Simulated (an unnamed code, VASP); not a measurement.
## Si113Ge28 (amorphous Si0.8Ge0.2) in two plane-wave programs

Wanted: the spread between two codes on one cell, functional and k mesh. Of the first pair: The structure shown is the start of the unnamed-code relaxation below; VASP solves that cell, so the two are compared at the walk's first step.

Calculated with the unnamed code; plane waves, with VASP 6.6.1 beside it; LDA.

## (1) The structure

The cell holds 141 atoms: 113 Si and 28 Ge. Its edges and angles: a = 14.256 Å, b = 14.036 Å, c = 14.536 Å, α = 90.1°, β = 89.8°, γ = 90.9°. As first built, before any earlier steps moved the atoms or strained the cell (in the runner's words): 141 atoms (113 Si, 28 Ge) placed at random at 2.91 g/cm^3, melted at 3500 K for 10 ps at fixed volume with the Tersoff potential (Tersoff, Phys. Rev. B 39, 5566 (1989)). Quenched from 3500 K to 300 K at 10 K/ps and fixed volume, held 5 ps, then minimised at fixed cell.

## (2) the unnamed code: relaxation, LDA

The unnamed code runs on its default PAW (the set named soft_2) files.

The two programs are compared at the cell with which this relaxation starts, whose forces are those of its first step.

The input, input.yaml:

```yaml
crystal:
  lattice:
    - [14.25604, -0.1098, 0.02906]
    - [-0.1098, 14.03569, -0.01646]
    - [0.02906, -0.01646, 14.53633]
  atoms:
    - { symbol: Si, position: [0.07684, 0.12939, 0.39625] }
    - { symbol: Si, position: [0.1104, 0.64914, 0.41799] }
    - { symbol: Si, position: [0.57225, 0.59474, 0.59647] }
    - { symbol: Si, position: [0.05423, 0.28333, 0.33204] }
    - { symbol: Si, position: [0.7543, 0.93128, 0.21093] }
    - { symbol: Si, position: [0.44151, 0.84378, 0.987] }
    - { symbol: Si, position: [0.90272, 0.33261, 0.28806] }
    - { symbol: Si, position: [0.09081, 0.09523, 0.70262] }
    - { symbol: Si, position: [0.30396, 0.08077, 0.95944] }
    - { symbol: Si, position: [0.16827, 0.32718, 0.22552] }
    - { symbol: Si, position: [0.34493, 0.09221, 0.80269] }
    - { symbol: Si, position: [0.4285, 0.62803, 0.38408] }
    - { symbol: Si, position: [0.83558, 0.35987, 0.55223] }
    - { symbol: Si, position: [0.31913, 0.37556, 0.97446] }
    - { symbol: Si, position: [0.1401, 0.05258, 0.96263] }
    - { symbol: Si, position: [0.169, 0.92479, 0.18445] }
    - { symbol: Si, position: [0.60354, 0.77862, 0.60888] }
    - { symbol: Si, position: [0.71711, 0.05688, 0.31254] }
    - { symbol: Si, position: [0.23095, 0.75613, 0.5573] }
    - { symbol: Si, position: [0.65517, 0.19767, 0.24187] }
    - { symbol: Si, position: [0.11786, 0.82317, 0.43412] }
    - { symbol: Si, position: [0.17422, 0.80855, 0.06898] }
    - { symbol: Si, position: [0.88901, 0.10458, 0.87649] }
    - { symbol: Si, position: [0.96104, 0.71708, 0.61833] }
    - { symbol: Si, position: [0.46385, 0.20801, 0.28469] }
    - { symbol: Si, position: [0.44653, 0.2842, 0.64374] }
    - { symbol: Si, position: [0.527, 0.49366, 0.34923] }
    - { symbol: Si, position: [0.96238, 0.98507, 0.6468] }
    - { symbol: Si, position: [0.2652, 0.57786, 0.21852] }
    - { symbol: Si, position: [0.61088, 0.93461, 0.54122] }
[... 105 atom lines left out ...]
    - { symbol: Ge, position: [0.26603, 0.50473, 0.72516] }
    - { symbol: Ge, position: [0.23745, 0.67821, 0.88276] }
    - { symbol: Ge, position: [0.70593, 0.99043, 0.77331] }
    - { symbol: Ge, position: [0.68624, 0.29137, 0.59623] }
    - { symbol: Ge, position: [0.07698, 0.6667, 0.06322] }
    - { symbol: Ge, position: [0.68575, 0.34857, 0.00377] }
kpoints:
  mp_grid: { grid: [1, 1, 1] }
hamiltonian:
  xc: lda
scf:
  occupations: { method: fermi_dirac, width: 0.025 }
output:
  forces: true
  eigenvalues: true
  stress: true
relax:
  f_tol: 0.05
  max_steps: 70
```

Started as:

```bash
$ dft run input.yaml --threads 8 --pin off --max-ram 15872MiB --backend cpu --events-out ev --progress --plain --runs-dir out
```

Numbers of over 12 decimals in the logs are rounded to 6 here.

What it wrote:

```text
Warning: output.stress: scf.convergence.dr2_threshold = 1e-7 eV (the SCF's general default) is looser than the 1.08e-8 eV advised for a printed stress (1e-10 eV for each atom of the cell: 141, of which 108 are counted). What an SCF threshold leaves in a stress goes as its square root, and in the free energy as the threshold itself, and one threshold admits the most on a small cell: [figures from the program's tests c [...]
Engine: dft, aarch64-unknown-linux-gnu
Pseudopotentials: kind: paw
Pseudopotential: Si, paw, valence charge 4, recommended cutoff 420 eV (normal), Si.paw
Pseudopotential: Ge, paw, valence charge 14, recommended cutoff 420 eV (normal), Ge.paw
Functional definition: SPW92
  exchange = slater_x
  correlation = pw_c
Crystal: 141 atoms, lattice volume = 2908.432 Å³
Basis set: ecut = 420 eV, 56875 PW (Γ)
Bands: 563, of which v1, the nominal top of the filled ones, is band 422 counted from 1 (421 counted from 0)
Symmetry: 1 space group operations
Space group: P1 (ITA 1), of the structure as read, at distance tolerance 1.4e-4 Å
k-points: 1
Non-local potential: Si, projectors of the file, l = 0: 2, l = 1: 2, l = 2: 2
Non-local potential: Ge, projectors of the file, l = 0: 2, l = 1: 2, l = 2: 3, l = 3: 1
PAW form: soft (Blöchl's): semilocal exchange-correlation on the pseudo side does not see the compensation charge
PAW frozen core: Si, regenerated for the run's functional, and the local potential with it (the file was generated under x = pbe(κ = 0.804, μ = 0.219515), c = pbe(β = 0.066725))
PAW frozen core: Ge, regenerated for the run's functional, and the local potential with it (the file was generated under x = pbe(κ = 0.804, μ = 0.219515), c = pbe(β = 0.066725))
PAW one-centre angular grid: Si, 110 points (default); XC on 64 Gauss nodes
PAW one-centre angular grid: Ge, 590 points (default); XC on 64 Gauss nodes
Initial density: superposition of atomic densities (neutral atoms: chi_scale 0, normalization atom), corrected by the library's trained network
Initial wavefunctions: pseudopotential atomic-orbital guess
Functional: x = slater, c = lda
SCF iter   1: F=—  HF=-186786.310313 eV  |F-HF|=—  |Δ(HF+E_count)|=         —  Δρ=4.84e-3  dr2=1.17e0  ethr=1.77e-3  ⟨swp⟩=6.0  Hψ=2353  notcnv=0  defer=48
preconditioner: auto → Resta (q_TF=auto, 2.220 Å⁻¹)  ε∞=5.6  [insulator: Δε(μ)=0.268 eV  Ē_g=7.613 eV  σ=0.025 eV  W_gap=0.99  n_scr=518 (ndim 8)  ℏωp=16.4 eV  f_vac=0.006  D(μ)=0.77/eV (n_scr^D=0)  ε∞_Penn≈5.6]
SCF iter   2: F=—  HF=-186786.091080 eV  |F-HF|=—  |Δ(HF+E_count)|=   2.19e-1  Δρ=2.63e-3  dr2=2.67e-1  ethr=1.39e-4  ⟨swp⟩=2.0  Hψ=657  notcnv=0  defer=108
SCF iter   3: F=—  HF=-186786.024049 eV  |F-HF|=—  |Δ(HF+E_count)|=   6.70e-2  Δρ=3.91e-4  dr2=6.34e-3  ethr=3.16e-5  ⟨swp⟩=2.0  Hψ=638  notcnv=0  defer=122
SCF iter   4: F=—  HF=-186786.023727 eV  |F-HF|=—  |Δ(HF+E_count)|=   3.21e-4  Δρ=1.38e-4  dr2=6.71e-4  ethr=7.52e-7  ⟨swp⟩=2.0  Hψ=985  notcnv=0  defer=122
SCF iter   5: F=—  HF=-186786.023319 eV  |F-HF|=—  |Δ(HF+E_count)|=   4.08e-4  Δρ=5.74e-5  dr2=1.17e-4  ethr=7.95e-8  ⟨swp⟩=2.0  Hψ=863  notcnv=0  defer=122
SCF iter   6: F=-186786.023295 eV  HF=-186786.023295 eV  |F-HF|=5.33e-7  |Δ(HF+E_count)|=   2.36e-5  Δρ=1.63e-5  dr2=1.61e-5  ethr=7.41e-9  ⟨swp⟩=11.0  Hψ=2714  notcnv=0
SCF 1 converged in 6 iterations: F = -186786.023295 eV  dr2 = 1.61e-5
  greatest PAW one-centre occupation: 0.998 electrons in one spin orbital (limit 2), on the Ge atom at site 125 (counted from 0), in its partial waves of l = 2
relax step   1: F+E_penalty+E_count = -186786.02329491 eV  Δ(F+E_penalty+E_count) = +0.000e0 eV  max|allowed force component| = 2.163e-1 eV/Å  Δτ_max = 0.0000 Å  (6 SCF iters, dr2 threshold 6.25e-5 eV, accepted)
Initial density: handed on by an earlier stage of this run
Initial wavefunctions: those handed on with the density
iter 1 solved again at ethr=4.65e-6 eV; its pass at ethr=3.10e-3 eV (dr2=3.92e-2 eV) is discarded
[...]
- { symbol: Si, position: [0.163140, 0.416962, 0.974571] }
    - { symbol: Si, position: [0.851269, 0.076688, 0.563231] }
    - { symbol: Si, position: [0.484011, 0.874167, 0.832425] }
    - { symbol: Si, position: [0.575491, 0.784031, 0.059021] }
    - { symbol: Si, position: [0.803609, 0.803342, 0.304353] }
    - { symbol: Si, position: [0.514821, 0.967738, 0.412907] }
    - { symbol: Si, position: [0.860570, 0.495560, 0.837449] }
    - { symbol: Si, position: [0.522673, 0.662325, 0.160774] }
    - { symbol: Si, position: [0.278155, 0.682351, 0.347561] }
    - { symbol: Si, position: [0.424283, 0.630736, 0.541188] }
    - { symbol: Si, position: [0.745157, 0.988980, 0.461838] }
    - { symbol: Si, position: [0.057550, 0.355734, 0.715481] }
    - { symbol: Si, position: [0.674853, 0.344046, 0.317512] }
    - { symbol: Si, position: [0.820958, 0.623642, 0.596092] }
    - { symbol: Si, position: [0.788796, 0.618516, 0.077866] }
    - { symbol: Si, position: [0.278064, 0.433043, 0.297544] }
    - { symbol: Si, position: [0.375999, 0.615286, 0.102005] }
    - { symbol: Si, position: [0.00540286, 0.575024, 0.823319] }
    - { symbol: Si, position: [0.771257, 0.084698, 0.992552] }
    - { symbol: Si, position: [0.854562, 0.109123, 0.392825] }
    - { symbol: Si, position: [0.320226, 0.114459, 0.288633] }
    - { symbol: Si, position: [0.586008, 0.340831, 0.717474] }
    - { symbol: Si, position: [0.349137, 0.391853, 0.816677] }
    - { symbol: Si, position: [0.107331, 0.365670, 0.460471] }
[...]
- { symbol: Si, position: [0.499080, 0.035506, 0.797810] }
    - { symbol: Si, position: [0.087819, 0.413154, 0.115105] }
    - { symbol: Si, position: [0.136058, 0.800633, 0.822788] }
    - { symbol: Si, position: [0.116144, 0.071360, 0.120038] }
    - { symbol: Si, position: [0.660048, 0.664896, 0.981760] }
    - { symbol: Si, position: [0.624093, 0.089910, 0.901519] }
    - { symbol: Si, position: [0.602664, 0.928338, 0.146325] }
    - { symbol: Si, position: [0.888554, 0.246042, 0.148068] }
    - { symbol: Ge, position: [0.420522, 0.360940, 0.359146] }
    - { symbol: Ge, position: [0.630902, 0.827920, 0.765985] }
    - { symbol: Ge, position: [0.101609, 0.636807, 0.585542] }
    - { symbol: Ge, position: [0.572553, 0.057708, 0.647131] }
    - { symbol: Ge, position: [0.976855, 0.025781, 0.313885] }
    - { symbol: Ge, position: [0.988538, 0.735079, 0.779462] }
    - { symbol: Ge, position: [0.231483, 0.187112, 0.168665] }
    - { symbol: Ge, position: [0.541414, 0.069803, 0.059256] }
    - { symbol: Ge, position: [0.882420, 0.364753, 0.733369] }
    - { symbol: Ge, position: [0.528151, 0.738362, 0.306681] }
    - { symbol: Ge, position: [0.203026, 0.500430, 0.434687] }
    - { symbol: Ge, position: [0.470665, 0.519714, 0.846133] }
    - { symbol: Ge, position: [0.000548315, 0.162127, 0.542804] }
    - { symbol: Ge, position: [0.805014, 0.219742, 0.788491] }
    - { symbol: Ge, position: [0.378291, 0.792703, 0.732665] }
    - { symbol: Ge, position: [0.313481, 0.506875, 0.561873] }
    - { symbol: Ge, position: [0.950628, 0.356558, 0.035374] }
    - { symbol: Ge, position: [0.652016, 0.258596, 0.857550] }
    - { symbol: Ge, position: [0.820875, 0.466496, 0.997310] }
    - { symbol: Ge, position: [0.736552, 0.741109, 0.508957] }
    - { symbol: Ge, position: [0.999162, 0.604400, 0.303211] }
    - { symbol: Ge, position: [0.051328, 0.314585, 0.890015] }
    - { symbol: Ge, position: [0.264832, 0.505559, 0.723511] }
    - { symbol: Ge, position: [0.236220, 0.678381, 0.884211] }
    - { symbol: Ge, position: [0.706262, 0.990939, 0.773575] }
    - { symbol: Ge, position: [0.688016, 0.289088, 0.595208] }
    - { symbol: Ge, position: [0.077157, 0.666982, 0.063778] }
    - { symbol: Ge, position: [0.686537, 0.347810, 0.00398261] }
```

Elapsed: 2 min, on 8 threads of Arm Neoverse V1, shared host; peak memory 4 GiB.

## (3) VASP: single point, LDA, start cell, pair 1

The same cell, functional (in two slightly different forms), mesh and smearing now go to VASP, with its own data sets.

Lines of VASP's logs that name or quote its potential files are left out.

The input, INCAR:

```
SYSTEM = Si113Ge28
PREC = Accurate
ENCUT = 410
EDIFF = 1E-06
NELM = 120
ISMEAR = -1
SIGMA = 0.025
LREAL = Auto
ALGO = Normal
GGA = PW92
NBANDS = 520
LORBIT = 11
LWAVE = .FALSE.
LCHARG = .FALSE.
ISIF = 2
LASPH = .TRUE.
GGA_COMPAT = .FALSE.
EFERMI = MIDGAP
```

The input, POSCAR:

```
Si113Ge28
1.0
   14.2560400000     -0.1098000000      0.0290600000
   -0.1098000000     14.0356900000     -0.0164600000
    0.0290600000     -0.0164600000     14.5363300000
Si Ge
113 28
Direct
    0.0768370386      0.1293886481      0.3962483552
    0.1103973128      0.6491381458      0.4179924828
    0.5722464867      0.5947374538      0.5964682898
    0.0542268655      0.2833291088      0.3320430786
    0.7542996009      0.9312826060      0.2109273087
    0.4415086334      0.8437792277      0.9870000451
    0.9027226305      0.3326135316      0.2880604457
    0.0908133136      0.0952312598      0.7026208453
    0.3039615024      0.0807703298      0.9594372416
    0.1682704845      0.3271793632      0.2255174058
    0.3449273483      0.0922067480      0.8026918854
    0.4284988449      0.6280326153      0.3840780472
    0.8355802827      0.3598709056      0.5522330266
    0.3191292177      0.3755625865      0.9744624582
    0.1401019869      0.0525822438      0.9626290914
    0.1690007929      0.9247918924      0.1844489573
    0.6035405766      0.7786215652      0.6088797669
    0.7171110102      0.0568823629      0.3125408571
    0.2309496927      0.7561317952      0.5573026019
    0.6551731952      0.1976688863      0.2418708365
    0.1178566227      0.8231719486      0.4341208886
    0.1742190840      0.8085505380      0.0689820564
    0.8890134929      0.1045791657      0.8764926664
    0.9610429380      0.7170791216      0.6183318083
    0.4638501326      0.2080066415      0.2846897604
    0.4465333969      0.2841987327      0.6437389390
    0.5270015313      0.4936567480      0.3492292020
    0.9623825701      0.9850684925      0.6468033809
    0.2651997616      0.5778565787      0.2185217874
    0.6108773728      0.9346090426      0.5412185585
[... 105 atom lines left out ...]
    0.2660308387      0.5047308920      0.7251608222
    0.2374512257      0.6782069384      0.8827580932
    0.7059307216      0.9904279643      0.7733099137
    0.6862400738      0.2913688645      0.5962270941
    0.0769825686      0.6666999079      0.0632165593
    0.6857488968      0.3485726239      0.0037705282
```

The input, KPOINTS:

```
Automatic mesh
0
Gamma
1 1 1
0 0 0
```

Potentials, in the order of the species: Si and Ge_d (LDA family, release 64).

Started as:

```bash
$ export OMP_NUM_THREADS=3
$ mpirun -np 1 vasp_gam
```

What it wrote:

```text
[banner, memory and clock lines left out]
running    1 mpi-ranks, on    1 nodes
[...]
Offloading initialized ...    1 GPUs detected
[...]
|                                                                             |
|               ----> ADVICE to this user running VASP <----                  |
|                                                                             |
|     You enforced a specific xc type in the INCAR file but a different       |
|     [... a line on the potential file left out ...]
|     I HOPE YOU KNOW WHAT YOU ARE DOING!                                     |
|                                                                             |

 LDA part: xc-table for (Slater(with rela. corr.)+PW92), standard interpolation
 POSCAR, INCAR and KPOINTS ok, starting setup
[...]
entering main loop
       N       E                     dE             d eps       ncg     rms          rms(c)
DAV:   1     0.141014452832E+05    0.14101E+05   -0.25964E+05  1128   0.247E+03
DAV:   2     0.229525699936E+04   -0.11806E+05   -0.11440E+05  1040   0.670E+02
DAV:   3    -0.400824059001E+03   -0.26961E+04   -0.25197E+04  1216   0.222E+02
DAV:   4    -0.783263236819E+03   -0.38244E+03   -0.36381E+03  1312   0.847E+01
[...]
DAV:  15    -0.787188608960E+03   -0.11650E-04   -0.27135E-04  1448   0.308E-02    0.239E-02
DAV:  16    -0.787188609845E+03   -0.88548E-06   -0.35775E-05  1264   0.178E-02    0.109E-02
DAV:  17    -0.787188609797E+03    0.47759E-07   -0.49816E-06   824   0.116E-02
   1 F= -.78718861E+03 E0= -.78718612E+03  d E =-.497886E-02
```

Hardware: 1 × NVIDIA H100 80GB HBM3 (shared with other runs) with 1 MPI rank × 3 threads of AMD EPYC 7R13 (Zen 3), shared host.

OUTCAR, selected parts (step 3):

```text
  FREE ENERGIE OF THE ION-ELECTRON SYSTEM (eV)
  ---------------------------------------------------
  free  energy   TOTEN  =      -787.1886097974 eV

  energy  without entropy=     -787.1836309388  energy(sigma->0) =     -787.18612037
```

The run ends at a pressure of -2.50 GPa, with forces up to 0.25 eV/Å.

(Part 1 of 2 ends here.)

[Lines on the potential files, build, host, timing and source positions are cut from VASP's logs without a mark.]

[Logs are printed without paths, hosts, clocks, repeated set-up lines and the standing remarks that a program may print on its own settings, such as how far it seeks lower states.]

[Hosts, paths, dates, database ids (printed as entryN), source tags and the programs' standing remarks are cut or masked in the printed files.]

[VASP runs that did not converge can be left out without a line of their own.]
